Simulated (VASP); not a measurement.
# PtSe2 (Sudovikovite): molecular dynamics, part 2 of 3

Wanted: temperature and structure of PtSe2 (Sudovikovite) along a short trajectory. The start is a cell from a database of measured crystal structures.

VASP 6.6.1; r2SCAN; plane waves and PAW (Pt, Se).

So far. Step 2 (Relax the host): The run ended after 31 ionic steps, 0.059 eV below its first step, once forces and stress met EDIFFG = -0.02. Step 2 (Relax the host): An edge changed by 12 % against the database cell. Without a dispersion term, weakly bound directions of a crystal swell by this much or more. The relaxed cell has a = 3.724, c = 5.650 Å (conventional setting).

The database entry behind the starting cell has ideal inner coordinates that were not refined, so it need not match the best structure at ambient conditions.

## (3) Relax the host again, on a new basis

The volume changed by more than 5 %, so the plane waves of the start no longer fit; a second relaxation removes that error.

INCAR reads:

```
SYSTEM = PtSe2
PREC = Accurate
ENCUT = 350
EDIFF = 1E-06
NELM = 120
ISMEAR = 0
SIGMA = 0.1
LREAL = .FALSE.
ALGO = Normal
METAGGA = R2SCAN
LASPH = .TRUE.
NBANDS = 17
LORBIT = 11
LWAVE = .FALSE.
LCHARG = .FALSE.
KPAR = 4
IBRION = 2
NSW = 30
ISIF = 3
EDIFFG = -0.02
POTIM = 0.4
```

POSCAR reads:

```
PtSe2
1.0
    3.7242162712      0.0000000000      0.0000000000
   -1.8621081356      3.2252659000      0.0000000000
    0.0000000000      0.0000000000      5.6503703679
Pt Se
1 2
Direct
    0.0000000000      0.0000000000      0.0000000000
    0.6666666667      0.3333333333      0.7688095300
    0.3333333333      0.6666666667      0.2311904700
```

KPOINTS reads:

```
Automatic mesh
0
Gamma
6 6 4
0 0 0
```

Potentials, in the order of the species: Pt and Se (PBE family, release 64).

On the command line:

```console
mpirun -np 4 vasp_std
```

Log:

```text
[banner, memory and clock lines left out]
running    4 mpi-ranks, on    1 nodes
 distrk:  each k-point on    1 cores,    4 groups
 distr:  one band on    1 cores,    1 groups

 POSCAR found type information on POSCAR PtSe
 POSCAR found :  2 types and       3 ions
 [... a notice as in an earlier step ...]

 LDA part: xc-table for (None), standard interpolation
 POSCAR, INCAR and KPOINTS ok, starting setup
 FFT: planning ... GRIDC
 FFT: planning ... GRID_SOFT
 FFT: planning ... GRID
 WAVECAR not read
 entering main loop
       N       E                     dE             d eps       ncg     rms          rms(c)
DAV:   1     0.146011215530E+02    0.14601E+02   -0.81239E+03   840   0.827E+02
DAV:   2    -0.841922107317E+02   -0.98793E+02   -0.96167E+02  1045   0.189E+02
DAV:   3    -0.876125002553E+02   -0.34203E+01   -0.34081E+01  1010   0.367E+01
DAV:   4    -0.876348169750E+02   -0.22317E-01   -0.22312E-01  1048   0.319E+00
DAV:   5    -0.876351375863E+02   -0.32061E-03   -0.32060E-03  1004   0.358E-01    0.129E+01
DAV:   6    -0.818099905343E+02    0.58251E+01   -0.82824E+00   872   0.268E+01    0.876E+00
DAV:   7    -0.814661008743E+02    0.34389E+00   -0.12316E+00   849   0.115E+01    0.423E+00
DAV:   8    -0.815001490499E+02   -0.34048E-01   -0.12645E-01   884   0.255E+00    0.115E+00
DAV:   9    -0.814905540416E+02    0.95950E-02   -0.33975E-02   892   0.198E+00    0.193E-01
DAV:  10    -0.814912590703E+02   -0.70503E-03   -0.44986E-03   989   0.453E-01    0.878E-02
DAV:  11    -0.814913064671E+02   -0.47397E-04   -0.12841E-04   919   0.901E-02    0.466E-02
DAV:  12    -0.814912968603E+02    0.96068E-05   -0.15291E-05  1038   0.252E-02    0.542E-03
DAV:  13    -0.814912970286E+02   -0.16830E-06   -0.31290E-07   587   0.438E-03
   1 F= -.81491297E+02 E0= -.81491297E+02  d E =-.814913E+02
 curvature:   0.00 expect dE= 0.000E+00 dE for cont linesearch  0.000E+00
 trial: gam= 0.00000 g(F)=  0.828E-06 g(S)=  0.237E-04 ort = 0.000E+00 (trialstep = 0.100E+01)
 search vector abs. value=  0.245E-04
 reached required accuracy - stopping structural energy minimisation
```

The job ended after 8 s (4 MPI ranks of Intel Xeon 6975P-C (Granite Rapids), shared host; peak memory 0.59 GiB).

From OUTCAR (step 3):

```text
  LATTYP: Found a hexagonal cell.
 ALAT       =     3.7242162712
 C/A-ratio  =     1.5171971648

The static configuration has the point symmetry D_3d.

 Found     24 irreducible k-points:

   dimension x,y,z NGX =    24 NGY =   24 NGZ =   36
   dimension x,y,z NGXF=    48 NGYF=   48 NGZF=   72

   ENCUT  =  350.0 eV  25.72 Ry    5.07 a.u.   5.68  5.68  8.62*2*pi/ulx,y,z

   NELECT =      22.0000    total number of electrons

 E-fermi :   5.0487

 k-point     1 :       0.0000    0.0000    0.0000
  band No.  band energies     occupation
    ...
      7       0.9539      2.00000
      8       2.3723      2.00000
      9       3.9666      2.00000
     10       3.9666      2.00000
     11       4.7486      1.99998
     12       6.8970      0.00000
     13       6.8970      0.00000
     14       9.4677      0.00000
     15       9.6957      0.00000
     16      12.9095      0.00000
    ...

 k-point     2 :       0.1667    0.0000    0.0000
  band No.  band energies     occupation
    ...
      7       0.7742      2.00000
      8       1.8588      2.00000
      9       3.3606      2.00000
     10       3.7923      2.00000
     11       4.5022      2.00000
     12       6.1078      0.00000
     13       6.7630      0.00000
     14      10.6477      0.00000
     15      10.9542      0.00000
     16      12.4920      0.00000
    ...

  Total        0.0067765      0.0067765      0.0418462      0.0000000      0.0000000     -0.0000000
  in kB        0.1599706      0.1599706      0.9878466      0.0000000      0.0000000     -0.0000000
  external PRESSURE =       0.4359292 kB  Pullay stress =       0.0000000 kB

  energy-cutoff  :      350.00
  volume of cell :       67.87
      direct lattice vectors                 reciprocal lattice vectors
     3.724216271  0.000000000  0.000000000     0.268512870  0.155025978  0.000000000
    -1.862108136  3.225265900  0.000000000     0.000000000  0.310051956  0.000000000
     0.000000000  0.000000000  5.650370368     0.000000000  0.000000000  0.176979549

 POSITION                                       TOTAL-FORCE (eV/Angst)
 -----------------------------------------------------------------------------------
      0.00000      0.00000      0.00000         0.000000      0.000000      0.000000
      1.86211      1.07509      4.34406         0.000000     -0.000000     -0.003274
     -0.00000      2.15018      1.30631        -0.000000      0.000000      0.003274
 -----------------------------------------------------------------------------------
    total drift:                               -0.000000     -0.000000      0.000000

  FREE ENERGIE OF THE ION-ELECTRON SYSTEM (eV)
  ---------------------------------------------------
  free  energy   TOTEN  =       -81.4912970286 eV

  energy  without entropy=      -81.4912969278  energy(sigma->0) =      -81.49129698

 total charge
# of ion       s       p       d       tot
------------------------------------------
    1        0.669   0.696   7.977   9.342
    2        1.479   2.285   0.059   3.823
    3        1.479   2.285   0.059   3.823
--------------------------------------------------
tot          3.627   5.266   8.095  16.989

[... 3 parts as in an earlier step ...]

[... 7 further parts left out ...]
```

Little changed from the start: no atom moved by 0.005 Å and no cell edge by 0.1 %.

Numbers from this step:

```
electronic cycles              : 13
free energy (TOTEN)            : -81.4913 eV
gap on the k-mesh              : 0.6264 eV
least direct gap on the k-mesh : 1.281 eV
```

The start already met the threshold, so nothing moved.

## (4) Molecular dynamics

System of this step: PtSe2 (Sudovikovite). It takes space group P-3m1 (No. 164, trigonal). Conventional cell: a = 3.724 Å, b = 3.724 Å, c = 5.650 Å, α = 90.00°, β = 90.00°, γ = 120.00°. Nearest to Pt lie 6 Se at 2.52 Å. Nearest to Se lie 3 Pt at 2.52 Å. Farther neighbours and most contacts between anions are not listed.

Few k-points, a looser threshold and, at fixed cell, a modest cutoff make many steps affordable, at some cost in the accuracy of forces and more in that of pressure. The electronic smearing is set to the highest ionic temperature of the stage, and to no less than 300 K.

INCAR reads:

```
SYSTEM = PtSe2
PREC = Normal
ENCUT = 220
EDIFF = 1E-04
NELM = 120
ISMEAR = -1
SIGMA = 0.1379
LREAL = Auto
ALGO = Normal
METAGGA = R2SCAN
LASPH = .TRUE.
NBANDS = 160
LWAVE = .FALSE.
LCHARG = .FALSE.
NCORE = 4
IBRION = 0
NSW = 200
POTIM = 2
TEBEG = 1600
TEEND = 1600
ISYM = 0
ISIF = 2
NELMIN = 4
MAXMIX = 40
NBLOCK = 1
RANDOM_SEED = 106046 0 0
NWRITE = 1
MDALGO = 1
ANDERSEN_PROB = 0.1
```

POSCAR reads:

```
PtSe2
1.0
   -5.5863244068      3.2252659000      5.6503703679
    5.5863244068     -3.2252659000      5.6503703679
    5.5863244068      9.6757977000    -16.9511111037
Pt Se
12 24
Direct
    0.0000000000      0.0000000000      0.0000000000
    0.5000000000      0.5000000000      0.0000000000
    0.5000000000      0.0000000000      0.1666666667
    0.0000000000      0.5000000000      0.1666666667
    0.0000000000      0.0000000000      0.3333333333
    0.5000000000      0.5000000000      0.3333333333
    0.5000000000      0.0000000000      0.5000000000
    0.0000000000      0.5000000000      0.5000000000
    0.0000000000      0.0000000000      0.6666666667
    0.5000000000      0.5000000000      0.6666666667
    0.5000000000      0.0000000000      0.8333333333
    0.0000000000      0.5000000000      0.8333333333
    0.5510714316      0.7177380984      0.1666666667
    0.0510714317      0.2177380984      0.1666666667
    0.0510714317      0.7177380983      0.3333333333
    0.5510714317      0.2177380984      0.3333333333
    0.5510714316      0.7177380984      0.5000000000
    0.0510714317      0.2177380984      0.5000000000
    0.0510714316      0.7177380983      0.6666666667
    0.5510714316      0.2177380983      0.6666666667
    0.5510714316      0.7177380983      0.8333333333
    0.0510714316      0.2177380983      0.8333333333
    0.0510714317      0.7177380984      0.0000000000
    0.5510714317      0.2177380984      0.0000000000
    0.4489285684      0.2822619017      0.1666666667
    0.9489285684      0.7822619017      0.1666666667
    0.9489285683      0.2822619017      0.3333333333
    0.4489285684      0.7822619016      0.3333333333
    0.4489285684      0.2822619017      0.5000000000
    0.9489285684      0.7822619017      0.5000000000
    0.9489285683      0.2822619017      0.6666666667
    0.4489285684      0.7822619016      0.6666666667
    0.4489285683      0.2822619017      0.8333333333
    0.9489285683      0.7822619017      0.8333333333
    0.9489285683      0.2822619017      0.0000000000
    0.4489285684      0.7822619017      0.0000000000
```

KPOINTS reads:

```
Automatic mesh
0
Gamma
1 1 1
0 0 0
```

On the command line:

```console
mpirun -np 4 vasp_gam
```

Log:

```text
[banner, memory and clock lines left out]
running    4 mpi-ranks, on    1 nodes
 distrk:  each k-point on    4 cores,    1 groups
 distr:  one band on    4 cores,    1 groups

 POSCAR found type information on POSCAR PtSe
 POSCAR found :  2 types and      36 ions
 [... a notice as in an earlier step ...]

 LDA part: xc-table for (None), standard interpolation
 POSCAR, INCAR and KPOINTS ok, starting setup
 FFT: planning ... GRIDC
 FFT: planning ... GRID_SOFT
 FFT: planning ... GRID
 WAVECAR not read
 prediction of wavefunctions initialized - no I/O
 entering main loop
       N       E                     dE             d eps       ncg     rms          rms(c)
DAV:   1     0.733869510510E+03    0.73387E+03   -0.82238E+04   328   0.795E+02
DAV:   2    -0.878544235714E+03   -0.16124E+04   -0.15235E+04   424   0.236E+02
DAV:   3    -0.104143446926E+04   -0.16289E+03   -0.15333E+03   360   0.724E+01
DAV:   4    -0.104636769390E+04   -0.49332E+01   -0.48951E+01   392   0.124E+01
DAV:   5    -0.104645831317E+04   -0.90619E-01   -0.90482E-01   392   0.158E+00    0.453E+01
DAV:   6    -0.976235287670E+03    0.70223E+02   -0.11850E+02   328   0.322E+01    0.303E+01
DAV:   7    -0.971357945342E+03    0.48773E+01   -0.20210E+01   320   0.155E+01    0.129E+01
DAV:   8    -0.971832638475E+03   -0.47469E+00   -0.20092E+00   344   0.283E+00    0.444E+00
DAV:   9    -0.971662151850E+03    0.17049E+00   -0.55846E-01   328   0.257E+00    0.643E-01
DAV:  10    -0.971673277336E+03   -0.11125E-01   -0.76109E-02   352   0.583E-01    0.444E-01
DAV:  11    -0.971675387488E+03   -0.21102E-02   -0.32274E-03   360   0.176E-01    0.224E-01
DAV:  12    -0.971675361840E+03    0.25648E-04   -0.10156E-03   360   0.116E-01    0.813E-02
DAV:  13    -0.971675374828E+03   -0.12988E-04   -0.13673E-04   184   0.356E-02
      1 T=  1599. E= -.96444330E+03 F= -.97167537E+03 E0= -.97143387E+03  EK= 0.72321E+01 SP= 0.00E+00 SK= 0.00E+00
 bond charge predicted
       N       E                     dE             d eps       ncg     rms          rms(c)
DAV:   1    -0.971580204344E+03    0.95157E-01   -0.97535E+00   320   0.627E+00    0.114E+00
DAV:   2    -0.971634806783E+03   -0.54602E-01   -0.33457E-01   360   0.116E+00    0.474E-01
DAV:   3    -0.971635065147E+03   -0.25836E-03   -0.74394E-03   368   0.202E-01    0.281E-01
DAV:   4    -0.971635212933E+03   -0.14779E-03   -0.12291E-03   344   0.905E-02    0.139E-01
DAV:   5    -0.971635379847E+03   -0.16691E-03   -0.53007E-04   312   0.695E-02    0.395E-02
DAV:   6    -0.971635380296E+03   -0.44982E-06   -0.58389E-05   184   0.307E-02
      2 T=  1312. E= -.96570017E+03 F= -.97163538E+03 E0= -.97139143E+03  EK= 0.59352E+01 SP= 0.00E+00 SK= 0.00E+00
[... from here on, the cycles between the ionic steps are left out ...]
      4 T=  1187. E= -.96607630E+03 F= -.97144557E+03 E0= -.97119740E+03  EK= 0.53693E+01 SP= 0.00E+00 SK= 0.00E+00
      7 T=  1343. E= -.96495901E+03 F= -.97103567E+03 E0= -.97078516E+03  EK= 0.60767E+01 SP= 0.00E+00 SK= 0.00E+00
     10 T=  1555. E= -.96351240E+03 F= -.97054804E+03 E0= -.97029839E+03  EK= 0.70356E+01 SP= 0.00E+00 SK= 0.00E+00
     13 T=  1632. E= -.96257642E+03 F= -.96995998E+03 E0= -.96971499E+03  EK= 0.73836E+01 SP= 0.00E+00 SK= 0.00E+00
     16 T=  1778. E= -.96116440E+03 F= -.96920689E+03 E0= -.96895514E+03  EK= 0.80425E+01 SP= 0.00E+00 SK= 0.00E+00
     19 T=  1706. E= -.96051869E+03 F= -.96823606E+03 E0= -.96796689E+03  EK= 0.77174E+01 SP= 0.00E+00 SK= 0.00E+00
     22 T=  1529. E= -.96019397E+03 F= -.96711222E+03 E0= -.96682490E+03  EK= 0.69182E+01 SP= 0.00E+00 SK= 0.00E+00
     25 T=  1425. E= -.95949088E+03 F= -.96593912E+03 E0= -.96563159E+03  EK= 0.64482E+01 SP= 0.00E+00 SK= 0.00E+00
     28 T=  1147. E= -.95993980E+03 F= -.96512904E+03 E0= -.96479873E+03  EK= 0.51892E+01 SP= 0.00E+00 SK= 0.00E+00
     31 T=  1202. E= -.95963333E+03 F= -.96507141E+03 E0= -.96473413E+03  EK= 0.54381E+01 SP= 0.00E+00 SK= 0.00E+00
     34 T=  1224. E= -.95982872E+03 F= -.96536474E+03 E0= -.96502237E+03  EK= 0.55360E+01 SP= 0.00E+00 SK= 0.00E+00
     37 T=  1364. E= -.95986378E+03 F= -.96603641E+03 E0= -.96570575E+03  EK= 0.61726E+01 SP= 0.00E+00 SK= 0.00E+00
     40 T=  1494. E= -.96012060E+03 F= -.96688108E+03 E0= -.96656317E+03  EK= 0.67605E+01 SP= 0.00E+00 SK= 0.00E+00
     43 T=  1574. E= -.95993223E+03 F= -.96705527E+03 E0= -.96673120E+03  EK= 0.71230E+01 SP= 0.00E+00 SK= 0.00E+00
     46 T=  1732. E= -.95880678E+03 F= -.96664154E+03 E0= -.96631100E+03  EK= 0.78348E+01 SP= 0.00E+00 SK= 0.00E+00
     49 T=  1609. E= -.95850987E+03 F= -.96578988E+03 E0= -.96544399E+03  EK= 0.72800E+01 SP= 0.00E+00 SK= 0.00E+00
     52 T=  1442. E= -.95852995E+03 F= -.96505294E+03 E0= -.96469154E+03  EK= 0.65230E+01 SP= 0.00E+00 SK= 0.00E+00
     55 T=  1514. E= -.95768834E+03 F= -.96453625E+03 E0= -.96415174E+03  EK= 0.68479E+01 SP= 0.00E+00 SK= 0.00E+00
     58 T=  1798. E= -.95585818E+03 F= -.96399308E+03 E0= -.96358909E+03  EK= 0.81349E+01 SP= 0.00E+00 SK= 0.00E+00
     61 T=  1983. E= -.95485753E+03 F= -.96382965E+03 E0= -.96340910E+03  EK= 0.89721E+01 SP= 0.00E+00 SK= 0.00E+00
     64 T=  2042. E= -.95430127E+03 F= -.96353966E+03 E0= -.96310398E+03  EK= 0.92384E+01 SP= 0.00E+00 SK= 0.00E+00
     67 T=  1621. E= -.95596331E+03 F= -.96329846E+03 E0= -.96285109E+03  EK= 0.73352E+01 SP= 0.00E+00 SK= 0.00E+00
     70 T=  1617. E= -.95579917E+03 F= -.96311287E+03 E0= -.96265542E+03  EK= 0.73137E+01 SP= 0.00E+00 SK= 0.00E+00
     73 T=  1571. E= -.95569646E+03 F= -.96280234E+03 E0= -.96233439E+03  EK= 0.71059E+01 SP= 0.00E+00 SK= 0.00E+00
     76 T=  1600. E= -.95555722E+03 F= -.96279632E+03 E0= -.96233319E+03  EK= 0.72391E+01 SP= 0.00E+00 SK= 0.00E+00
     79 T=  1590. E= -.95568712E+03 F= -.96288071E+03 E0= -.96242307E+03  EK= 0.71936E+01 SP= 0.00E+00 SK= 0.00E+00
     82 T=  1513. E= -.95590243E+03 F= -.96274838E+03 E0= -.96229106E+03  EK= 0.68460E+01 SP= 0.00E+00 SK= 0.00E+00
     85 T=  1626. E= -.95553260E+03 F= -.96288694E+03 E0= -.96242747E+03  EK= 0.73543E+01 SP= 0.00E+00 SK= 0.00E+00
     88 T=  1653. E= -.95575467E+03 F= -.96323383E+03 E0= -.96277572E+03  EK= 0.74792E+01 SP= 0.00E+00 SK= 0.00E+00
     91 T=  1510. E= -.95676426E+03 F= -.96359401E+03 E0= -.96313916E+03  EK= 0.68297E+01 SP= 0.00E+00 SK= 0.00E+00
     94 T=  1535. E= -.95699034E+03 F= -.96393425E+03 E0= -.96348387E+03  EK= 0.69439E+01 SP= 0.00E+00 SK= 0.00E+00
     97 T=  1794. E= -.95591123E+03 F= -.96402887E+03 E0= -.96358012E+03  EK= 0.81176E+01 SP= 0.00E+00 SK= 0.00E+00
    100 T=  1812. E= -.95569758E+03 F= -.96389740E+03 E0= -.96343179E+03  EK= 0.81998E+01 SP= 0.00E+00 SK= 0.00E+00
    103 T=  1817. E= -.95553463E+03 F= -.96375395E+03 E0= -.96326866E+03  EK= 0.82193E+01 SP= 0.00E+00 SK= 0.00E+00
    106 T=  1800. E= -.95546187E+03 F= -.96360543E+03 E0= -.96310784E+03  EK= 0.81436E+01 SP= 0.00E+00 SK= 0.00E+00
    109 T=  1651. E= -.95593870E+03 F= -.96340593E+03 E0= -.96289268E+03  EK= 0.74672E+01 SP= 0.00E+00 SK= 0.00E+00
    112 T=  1570. E= -.95615790E+03 F= -.96325979E+03 E0= -.96272882E+03  EK= 0.71019E+01 SP= 0.00E+00 SK= 0.00E+00
    115 T=  1687. E= -.95558794E+03 F= -.96322089E+03 E0= -.96268282E+03  EK= 0.76330E+01 SP= 0.00E+00 SK= 0.00E+00
    118 T=  1482. E= -.95650247E+03 F= -.96320843E+03 E0= -.96266592E+03  EK= 0.67060E+01 SP= 0.00E+00 SK= 0.00E+00
    121 T=  1596. E= -.95589665E+03 F= -.96311792E+03 E0= -.96258101E+03  EK= 0.72213E+01 SP= 0.00E+00 SK= 0.00E+00
    124 T=  1506. E= -.95600030E+03 F= -.96281439E+03 E0= -.96228664E+03  EK= 0.68141E+01 SP= 0.00E+00 SK= 0.00E+00
    127 T=  1421. E= -.95615784E+03 F= -.96258784E+03 E0= -.96207997E+03  EK= 0.64300E+01 SP= 0.00E+00 SK= 0.00E+00
    130 T=  1559. E= -.95546129E+03 F= -.96251265E+03 E0= -.96202057E+03  EK= 0.70514E+01 SP= 0.00E+00 SK= 0.00E+00
    133 T=  1535. E= -.95543405E+03 F= -.96237731E+03 E0= -.96188337E+03  EK= 0.69433E+01 SP= 0.00E+00 SK= 0.00E+00
    136 T=  1443. E= -.95563476E+03 F= -.96216298E+03 E0= -.96165785E+03  EK= 0.65282E+01 SP= 0.00E+00 SK= 0.00E+00
    139 T=  1568. E= -.95495916E+03 F= -.96205433E+03 E0= -.96154227E+03  EK= 0.70952E+01 SP= 0.00E+00 SK= 0.00E+00
    142 T=  1563. E= -.95500249E+03 F= -.96207503E+03 E0= -.96155926E+03  EK= 0.70725E+01 SP= 0.00E+00 SK= 0.00E+00
    145 T=  1705. E= -.95449622E+03 F= -.96221003E+03 E0= -.96168488E+03  EK= 0.77138E+01 SP= 0.00E+00 SK= 0.00E+00
    148 T=  1912. E= -.95369014E+03 F= -.96233933E+03 E0= -.96179481E+03  EK= 0.86492E+01 SP= 0.00E+00 SK= 0.00E+00
    151 T=  1880. E= -.95376545E+03 F= -.96227161E+03 E0= -.96170786E+03  EK= 0.85062E+01 SP= 0.00E+00 SK= 0.00E+00
    154 T=  1327. E= -.95632829E+03 F= -.96233046E+03 E0= -.96174832E+03  EK= 0.60022E+01 SP= 0.00E+00 SK= 0.00E+00
    157 T=  1442. E= -.95613814E+03 F= -.96266126E+03 E0= -.96206861E+03  EK= 0.65231E+01 SP= 0.00E+00 SK= 0.00E+00
    160 T=  1462. E= -.95610606E+03 F= -.96272157E+03 E0= -.96212465E+03  EK= 0.66155E+01 SP= 0.00E+00 SK= 0.00E+00
    163 T=  1475. E= -.95590040E+03 F= -.96257236E+03 E0= -.96197338E+03  EK= 0.66720E+01 SP= 0.00E+00 SK= 0.00E+00
    166 T=  1355. E= -.95611799E+03 F= -.96224907E+03 E0= -.96164226E+03  EK= 0.61311E+01 SP= 0.00E+00 SK= 0.00E+00
    169 T=  1142. E= -.95691745E+03 F= -.96208516E+03 E0= -.96147175E+03  EK= 0.51677E+01 SP= 0.00E+00 SK= 0.00E+00
    172 T=  1218. E= -.95678408E+03 F= -.96229368E+03 E0= -.96168198E+03  EK= 0.55096E+01 SP= 0.00E+00 SK= 0.00E+00
    175 T=  1441. E= -.95620769E+03 F= -.96272644E+03 E0= -.96211896E+03  EK= 0.65188E+01 SP= 0.00E+00 SK= 0.00E+00
    178 T=  1187. E= -.95753663E+03 F= -.96290759E+03 E0= -.96230337E+03  EK= 0.53710E+01 SP= 0.00E+00 SK= 0.00E+00
    181 T=  1276. E= -.95728538E+03 F= -.96306014E+03 E0= -.96245982E+03  EK= 0.57748E+01 SP= 0.00E+00 SK= 0.00E+00
    184 T=  1319. E= -.95717971E+03 F= -.96314742E+03 E0= -.96255409E+03  EK= 0.59677E+01 SP= 0.00E+00 SK= 0.00E+00
    187 T=  1626. E= -.95580812E+03 F= -.96316587E+03 E0= -.96258058E+03  EK= 0.73578E+01 SP= 0.00E+00 SK= 0.00E+00
    190 T=  1590. E= -.95606664E+03 F= -.96325899E+03 E0= -.96269494E+03  EK= 0.71924E+01 SP= 0.00E+00 SK= 0.00E+00
    193 T=  1478. E= -.95648865E+03 F= -.96317544E+03 E0= -.96263398E+03  EK= 0.66868E+01 SP= 0.00E+00 SK= 0.00E+00
    196 T=  1347. E= -.95678284E+03 F= -.96287887E+03 E0= -.96235138E+03  EK= 0.60960E+01 SP= 0.00E+00 SK= 0.00E+00
    199 T=  1370. E= -.95655068E+03 F= -.96274841E+03 E0= -.96221553E+03  EK= 0.61977E+01 SP= 0.00E+00 SK= 0.00E+00
 bond charge predicted
 prediction of wavefunctions
       N       E                     dE             d eps       ncg     rms          rms(c)
DAV:   1    -0.962697660722E+03    0.50767E-01   -0.40204E-01   320   0.211E+00    0.392E-01
DAV:   2    -0.962704786754E+03   -0.71260E-02   -0.64808E-02   344   0.483E-01    0.213E-01
DAV:   3    -0.962704673670E+03    0.11308E-03   -0.14438E-03   344   0.110E-01    0.113E-01
DAV:   4    -0.962704679917E+03   -0.62467E-05   -0.20253E-04   232   0.433E-02
    200 T=  1393. E= -.95640425E+03 F= -.96270468E+03 E0= -.96216917E+03  EK= 0.63004E+01 SP= 0.00E+00 SK= 0.00E+00
Information: wavefunction orthogonal band  160  0.8773
 bond charge predicted
 prediction of wavefunctions
 wavefunctions rotated
```

The job ended after 42 min (4 MPI ranks; peak memory 0.7 GiB; 2.8 h of CPU time).

(Part 2 of 3 ends here.)

[Lines on the potential files, build, host, timing and source positions are cut from VASP's logs without a mark.]

[Logs are printed without paths, hosts, clocks, repeated set-up lines and the standing remarks that a program may print on its own settings, such as how far it seeks lower states.]

[Hosts, paths, dates, database ids (printed as entryN), source tags and the programs' standing remarks are cut or masked in the printed files.]

[Runs that stopped without an error message from VASP are left out.]
